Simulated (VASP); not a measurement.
# TiPd (P4/mmm) in VASP: further runs

TiPd is run at these levels: PBEsol; tasks: single point.

Program: VASP 6.6.1. These are calculated values, not measurements. Logs are shortened: lines on timing, memory, paths and dates and some standing lists are left out, and cuts for length are marked.

### Step 1. The cell of the first run

Symmetry: P4/mmm, No. 123, tetragonal system. The conventional cell has a = 3.180 Å, b = 3.180 Å, c = 3.275 Å, α = 90.00°, β = 90.00°, γ = 90.00°. Ti (site symmetry 4/mmm) has 8 Pd at 2.78 Å and 6 Ti at 3.18 to 3.28 Å within 3.7 Å. Within 3.7 Å of Pd (site symmetry 4/mmm) lie 8 Ti at 2.78 Å and 6 Pd at 3.18 to 3.28 Å.

### Step 2. Single point, PBEsol (strain +0.000 along x and y, +0.030 along z)

INCAR

```
SYSTEM = TiPd
PREC = Accurate ; ENCUT = 520
EDIFF = 1E-7 ; ISMEAR = 0
SIGMA = 0.15 ; LREAL = .FALSE.
LASPH = .TRUE. ; NELM = 100
ALGO = Fast ; ISIF = 2
LWAVE = .FALSE. ; LCHARG = .FALSE.
GGA = PS ; NBANDS = 18
```

KPOINTS

```
Automatic mesh
0
G
  16 16 16
  0 0 0
```

POSCAR

```
TiPd
1.0
    3.1800000000      0.0000000000      0.0000000000
    0.0000000000      3.1800000000      0.0000000000
    0.0000000000      0.0000000000      3.2754000000
Ti Pd
1 1
Direct
    0.5000000000      0.5000000000      0.5000000000
    0.0000000000      0.0000000000      0.0000000000
```

Potentials or basis: VASP PAW PBE potentials, release 64 (Ti_sv, Pd).

Launch:

```
$ cat potpaw_PBE.64/Ti_sv/POTCAR potpaw_PBE.64/Pd/POTCAR > POTCAR
$ mpirun -np 1 vasp_std > vasp.out
```

OUTCAR:

```text
SYSTEM = TiPd
   PREC = Accurate
   ENCUT = 520
   EDIFF = 1E-7
   ISMEAR = 0
   LREAL = .FALSE.
   LASPH = .TRUE.
   NELM = 100
   ISIF = 2
   GGA = PS

 ion  position               nearest neighbor table
   1  0.500  0.500  0.500-   2 2.78   2 2.78   2 2.78   2 2.78   2 2.78   2 2.78   2 2.78   2 2.78

   2  0.000  0.000  0.000-   1 2.78   1 2.78   1 2.78   1 2.78   1 2.78   1 2.78   1 2.78   1 2.78

  LATTYP: Found a simple tetragonal cell.
 ALAT       =     3.1800000000
 C/A-ratio  =     1.0300000000

  Lattice vectors:

 A1 = (   3.1800000000,   0.0000000000,   0.0000000000)
 A2 = (   0.0000000000,   3.1800000000,   0.0000000000)
 A3 = (   0.0000000000,   0.0000000000,   3.2754000000)

Analysis of symmetry for initial positions (statically):
=====================================================================
 Subroutine PRICEL returns:
 Original cell was already a primitive cell.

 Routine SETGRP: Setting up the symmetry group for a
 simple tetragonal supercell.

 Subroutine GETGRP returns: Found 16 space group operations
 (whereof 16 operations were pure point group operations)
 out of a pool of 16 trial point group operations.

The static configuration has the point symmetry D_4h.

Analysis of symmetry for dynamics (positions and initial velocities):
=====================================================================
 Subroutine PRICEL returns:
 Original cell was already a primitive cell.

 Routine SETGRP: Setting up the symmetry group for a
 simple tetragonal supercell.

 Subroutine GETGRP returns: Found 16 space group operations
 (whereof 16 operations were pure point group operations)
 out of a pool of 16 trial point group operations.

The dynamic configuration has the point symmetry D_4h.

 Subroutine INISYM returns: Found 16 space group operations
 (whereof 16 operations are pure point group operations),
 and found     1 'primitive' translations

----------------------------------------------------------------------------------------

                                     Primitive cell

  volume of cell :      33.1222

  direct lattice vectors                    reciprocal lattice vectors
     3.180000000  0.000000000  0.000000000     0.314465409  0.000000000  0.000000000
     0.000000000  3.180000000  0.000000000     0.000000000  0.314465409  0.000000000
     0.000000000  0.000000000  3.275400000     0.000000000  0.000000000  0.305306222

  length of vectors
     3.180000000  3.180000000  3.275400000     0.314465409  0.314465409  0.305306222

  position of ions in fractional coordinates (direct lattice)
     0.500000000  0.500000000  0.500000000
     0.000000000  0.000000000  0.000000000

  ion indices of the primitive-cell ions
   primitive index   ion index
                 1           1
                 2           2

----------------------------------------------------------------------------------------

 KPOINTS: Automatic mesh

Automatic generation of k-mesh.
 Grid dimensions read from file:
 generate k-points for:   16   16   16

 Generating k-lattice:

  Cartesian coordinates                     Fractional coordinates (reciprocal lattice)
     0.019654088  0.000000000  0.000000000     0.062500000  0.000000000  0.000000000
     0.000000000  0.019654088  0.000000000     0.000000000  0.062500000  0.000000000
     0.000000000  0.000000000  0.019081639     0.000000000  0.000000000  0.062500000

  Length of vectors
     0.019654088  0.019654088  0.019081639

  Shift w.r.t. Gamma in fractional coordinates (k-lattice)
     0.000000000  0.000000000  0.000000000

 Subroutine IBZKPT returns following result:
 ===========================================

 Found    405 irreducible k-points:

 Following reciprocal coordinates:
            Coordinates               Weight
  0.000000  0.000000  0.000000      1.000000
  0.062500  0.000000  0.000000      4.000000
  0.125000  0.000000  0.000000      4.000000
  0.187500  0.000000  0.000000      4.000000
  0.250000  0.000000  0.000000      4.000000
  0.312500  0.000000  0.000000      4.000000
[... 16 lines left out ...]
  0.437500  0.125000  0.000000      8.000000
  0.500000  0.125000  0.000000      4.000000
 [... further k-points ...]
   k-points           NKPTS =    405   k-points in BZ     NKDIM =    405   number of bands    NBANDS=     18
   number of dos      NEDOS =    301   number of ions     NIONS =      2
   total plane-waves  NPLWV =  13824
   dimension x,y,z NGX =    24 NGY =   24 NGZ =   24
   dimension x,y,z NGXF=    48 NGYF=   48 NGZF=   48
   ions per type =               1   1
   NGX,Y,Z   is equivalent  to a cutoff of  12.55, 12.55, 12.18 a.u.
   NGXF,Y,Z  is equivalent  to a cutoff of  25.09, 25.09, 24.36 a.u.
 SYSTEM =  TiPd
   PREC   = accura    normal or accurate (medium, high low for compatibility)
   ISTART =      0    job   : 0-new  1-cont  2-samecut
   ICHARG =      2    charge: 1-file 2-atom 10-const
   ISPIN  =      1    spin polarized calculation?
   LNONCOLLINEAR =      F non collinear calculations
   LSORBIT =      F    spin-orbit coupling
   LASPH  =      T    aspherical Exc in radial PAW
   ENCUT  =  520.0 eV  38.22 Ry    6.18 a.u.   5.91  5.91  6.09*2*pi/ulx,y,z
   NELM   =    100;   NELMIN=  2; NELMDL= -5     # of ELM steps
   EDIFF  = 0.1E-06   stopping-criterion for ELM
   LREAL  =      F    real-space projection
   EDIFFG = 0.1E-05   stopping-criterion for IOM
   NSW    =      0    number of steps for IOM
   IBRION =     -1    ionic relax: 0-MD 1-quasi-New 2-CG
   NFREE  =      0    steps in history (QN), initial steepest desc. (CG)
   ISIF   =      2    stress and relaxation
   ISYM   =      2    0-nonsym 1-usesym 2-fastsym
   POTIM  = 0.5000    time-step for ionic-motion
   TEBEG  =    0.0;   TEEND  =   0.0 temperature during run
   PSTRESS=    0.0 pullay stress
   NELECT =      22.0000    total number of electrons
   NUPDOWN=      -1.0000    fix difference up-down
   EMIN   =  10.00;   EMAX   =-10.00  energy-range for DOS
   EFERMI =   0.00;   METHOD = LEGACY
   ISMEAR =     0;   SIGMA  =   0.15  broadening in eV -4-tet -1-fermi 0-gaus
   EFERMI_NEDOS =   21; number of points for ismear=-14 and -15
   IALGO  =     68    algorithm
   IMIX   =      4    mixing-type and parameters
     AMIX     =   0.40;   BMIX     =  1.00
     AMIX_MAG =   1.60;   BMIX_MAG =  1.00
  volume/ion in A,a.u.               =      16.56       111.76
  Fermi-wavevector in a.u.,A,eV,Ry     =   1.428377  2.699241 27.759436  2.040261
  Thomas-Fermi vector in A             =   2.548445
   LORBIT       =      0    0 simple, 1 ext, 2 COOP (PROOUT), +10 PAW based schemes
   GGA     = PS    functional components
   LHFCALC =     F    Hartree Fock is set to
   AEXX    =    0.0000 exact exchange contribution
   IVDW    =     0    specifies the selected vdW correction
   LEPSILON=     F    determine dielectric tensor
   LRPA    =     F    only Hartree local field effects (RPA)
 non-spin polarized calculation
 RMM-DIIS sequential band-by-band and
 Gauss-broadening in eV      SIGMA  =   0.15
  energy-cutoff  :      520.00
  volume of cell :       33.12
 maximum number of plane-waves:       920
 NGX is ok and might be reduce to    24
   NGX = 11   NGY = 11   NGZ = 13

 number of electron      21.9999995 magnetization

 Free energy of the ion-electron system (eV)
  ---------------------------------------------------
  ext. energy  EPLUGINS =         0.00000000
  ---------------------------------------------------
  free energy    TOTEN  =       -15.18806703 eV

  energy without entropy =      -15.15029766  energy(sigma->0) =      -15.16918235

 E-fermi :   9.0856     XC(G=0): -12.2835

 val. band max:        9.0836481569   @ k =   0.1875   0.0625   0.3125
 cond. band min:       9.0857911784   @ k =   0.3750   0.2500   0.2500
 fundamental gap:      0.0021430215
 Fermi energy:         9.0855958973

 k-point     1 :       0.0000    0.0000    0.0000
  band No.  band energies     occupation
      1     -48.2807      2.00000
      2     -24.5573      2.00000
      3     -24.5165      2.00000
      4     -24.5165      2.00000
      5       1.9220      2.00000
      6       4.1851      2.00000
[... 10 lines left out ...]
     17      17.1323      0.00000
     18      17.1338      0.00000

 k-point     2 :       0.0625    0.0000    0.0000
  band No.  band energies     occupation
      1     -48.2801      2.00000
      2     -24.5570      2.00000
      3     -24.5225      2.00000
      4     -24.5161      2.00000
      5       1.9923      2.00000
      6       4.2141      2.00000
[... 10 lines left out ...]
     17      16.7856      0.00000
     18      17.3073      0.00000

 k-point     3 :       0.1250    0.0000    0.0000
  band No.  band energies     occupation
      1     -48.2785      2.00000
      2     -24.5559      2.00000
      3     -24.5398      2.00000
      4     -24.5151      2.00000
      5       2.1998      2.00000
      6       4.2927      2.00000
[... 10 lines left out ...]
     17      16.9925      0.00000
     18      17.7993      0.00000

 k-point     4 :       0.1875    0.0000    0.0000
  band No.  band energies     occupation
      1     -48.2762      2.00000
      2     -24.5654      2.00000
      3     -24.5543      2.00000
      4     -24.5135      2.00000
      5       2.5330      2.00000
      6       4.4139      2.00000
[... 375 lines left out ...]
      4     -24.5295      2.00000
      5       4.0794      2.00000
      6       4.9443      2.00000
[... 10 lines left out ...]
     17      19.6362      0.00000
     18      21.0897      0.00000

 k-point    23 :       0.4375    0.1250    0.0000
  band No.  band energies     occupation
      1     -48.2649      2.00000
      2     -24.6643      2.00000
      3     -24.5457      2.00000
      4     -24.5282      2.00000
      5       4.4071      2.00000
      6       5.0539      2.00000
[... 10 lines left out ...]
     17      20.4574      0.00000
     18      22.1951      0.00000

 k-point    24 :       0.5000    0.1250    0.0000
  band No.  band energies     occupation
      1     -48.2643      2.00000
      2     -24.6701      2.00000
      3     -24.5453      2.00000
      4     -24.5277      2.00000
      5       4.5360      2.00000
      6       5.1180      2.00000
[... 10 lines left out ...]
     17      21.0118      0.00000
     18      21.7996      0.00000

 [... further k-points ...]
[... 5 lines left out ...]
  --------------------------------------------------------------------------------------
  -------------------------------------------------------------------------------------
  Total       -2.2923795     -2.2923795     -2.1431916      0.0000000      0.0000000     -0.0000000
  in kB     -110.8864604   -110.8864604   -103.6699773      0.0000000      0.0000000     -0.0000000
  external PRESSURE =    -108.4809660 kB  Pullay stress =       0.0000000 kB

 VOLUME and BASIS-vectors are now :
 -----------------------------------------------------------------------------
  energy-cutoff  :      520.00
  volume of cell :       33.12
      direct lattice vectors                 reciprocal lattice vectors
     3.180000000  0.000000000  0.000000000     0.314465409  0.000000000  0.000000000
     0.000000000  3.180000000  0.000000000     0.000000000  0.314465409  0.000000000
     0.000000000  0.000000000  3.275400000     0.000000000  0.000000000  0.305306222

 POSITION                                       TOTAL-FORCE (eV/Angst)
 -----------------------------------------------------------------------------------
      1.59000      1.59000      1.63770         0.000000      0.000000      0.000000
      0.00000      0.00000      0.00000         0.000000      0.000000      0.000000
 -----------------------------------------------------------------------------------
    total drift:                                0.000000      0.000000     -0.000000

  FREE ENERGIE OF THE ION-ELECTRON SYSTEM (eV)
  ---------------------------------------------------
  free  energy   TOTEN  =       -15.1880670338 eV

  energy  without entropy=      -15.1502976600  energy(sigma->0) =      -15.16918235
```

Wall time 3.7 min (1 thread of Intel Xeon Platinum 8559C (Emerald Rapids), shared host); peak memory 0.35 GiB.

What came out:

- Free energy: -15.1881 eV
- Pressure: -10.8 GPa
- Band gap on the k mesh: zero (band 11 reaches 9.68 eV, above the bottom of band 12 at 7.52 eV)

Levels at points of the mesh, in eV from the Fermi level:
| k point | band 7 | band 8 | band 9 | band 10 | band 11 | band 12 | band 13 | band 14 | band 15 | band 16 |
| --- | --- | --- | --- | --- | --- | --- | --- | --- | --- | --- |
| (0.00, 0.00, 0.00) | -4.88 | -2.94 | -2.94 | -2.81 | 0.34 | 0.51 | 2.02 | 2.02 | 2.04 | 7.19 |
| (0.50, 0.00, 0.00) | -3.36 | -3.29 | -3.16 | -2.55 | -0.77 | -0.46 | 0.22 | 0.42 | 1.44 | 2.85 |
| (0.50, 0.50, 0.00) | -3.90 | -3.90 | -1.80 | -0.58 | 0.59 | 0.59 | 0.99 | 2.05 | 2.05 | 2.24 |
| (0.00, 0.00, 0.50) | -3.50 | -3.13 | -3.13 | -2.48 | -0.84 | -0.82 | 0.45 | 0.45 | 1.53 | 2.52 |
| (0.50, 0.00, 0.50) | -3.74 | -3.70 | -1.92 | -0.77 | 0.38 | 0.41 | 0.75 | 2.03 | 2.08 | 2.13 |
| (0.50, 0.50, 0.50) | -4.18 | -1.88 | -1.77 | -1.66 | -1.57 | -1.57 | 2.15 | 2.28 | 6.51 | 7.88 |

Caveat: the cell differs from its parent crystal (strain +0.000 along x and y, +0.030 along z); the PAW data sets were made with another functional, which shifts forces and pressure a little.

### Step 3. Single point, PBEsol (strain +0.030 along x and y, +0.000 along z)

INCAR

```
PREC = Accurate
ENCUT = 520
EDIFF = 1E-7
ISMEAR = 0
SIGMA = 0.15
LREAL = F
LASPH = T
NELM = 100
ALGO = Fast
ISIF = 2
LWAVE = F
LCHARG = F
GGA = PS
NBANDS = 18
```

KPOINTS

```
regular mesh
0
Gamma
  16 16 16
```

POSCAR

```
TiPd
1.0
    3.2754000000      0.0000000000      0.0000000000
    0.0000000000      3.2754000000      0.0000000000
    0.0000000000      0.0000000000      3.1800000000
Ti Pd
1 1
Direct
    0.5000000000      0.5000000000      0.5000000000
    0.0000000000      0.0000000000      0.0000000000
```

Potentials or basis: VASP PAW PBE potentials, release 64 (Ti_sv, Pd).

Launch:

```
$ cat potpaw_PBE.64/Ti_sv/POTCAR potpaw_PBE.64/Pd/POTCAR > POTCAR
$ mpirun -np 1 vasp_std > vasp.out
```

Run time: 3.7 min. Hardware: 1 thread of Intel Xeon Platinum 8559C (Emerald Rapids), shared host; peak memory 0.36 GiB.

It converged, with:

```yaml
Free_energy: -15.1115 eV
Pressure: -14.1 GPa
Band_gap_on_the_k_mesh: zero (band 11 reaches 9.20 eV, above the bottom of band 12 at 7.22 eV)
```

Stress tensor (GPa, compression positive):
```
-13.80   0.00   0.00
  0.00 -13.80   0.00
  0.00   0.00 -14.66
```

Levels at points of the mesh, in eV from the Fermi level:
```csv
k point,band 7,band 8,band 9,band 10,band 11,band 12,band 13,band 14,band 15,band 16
"(0.00, 0.00, 0.00)",-4.69,-2.89,-2.76,-2.76,0.32,0.49,1.93,1.95,1.95,7.32
"(0.50, 0.00, 0.00)",-3.37,-3.12,-3.00,-2.43,-0.76,-0.71,0.30,0.50,1.45,2.52
"(0.50, 0.50, 0.00)",-3.53,-3.53,-1.88,-0.85,0.33,0.33,0.65,1.97,1.97,2.00
"(0.00, 0.00, 0.50)",-3.22,-3.15,-3.15,-2.49,-0.69,-0.36,0.28,0.28,1.35,2.84
"(0.50, 0.00, 0.50)",-3.72,-3.69,-1.80,-0.63,0.51,0.54,0.86,1.93,1.98,2.12
"(0.50, 0.50, 0.50)",-4.01,-1.83,-1.73,-1.55,-1.55,-1.47,2.06,2.19,6.32,7.62
```

Caveat: the cell differs from its parent crystal (strain +0.030 along x and y, +0.000 along z); the PAW data sets were made with another functional, which shifts forces and pressure a little.
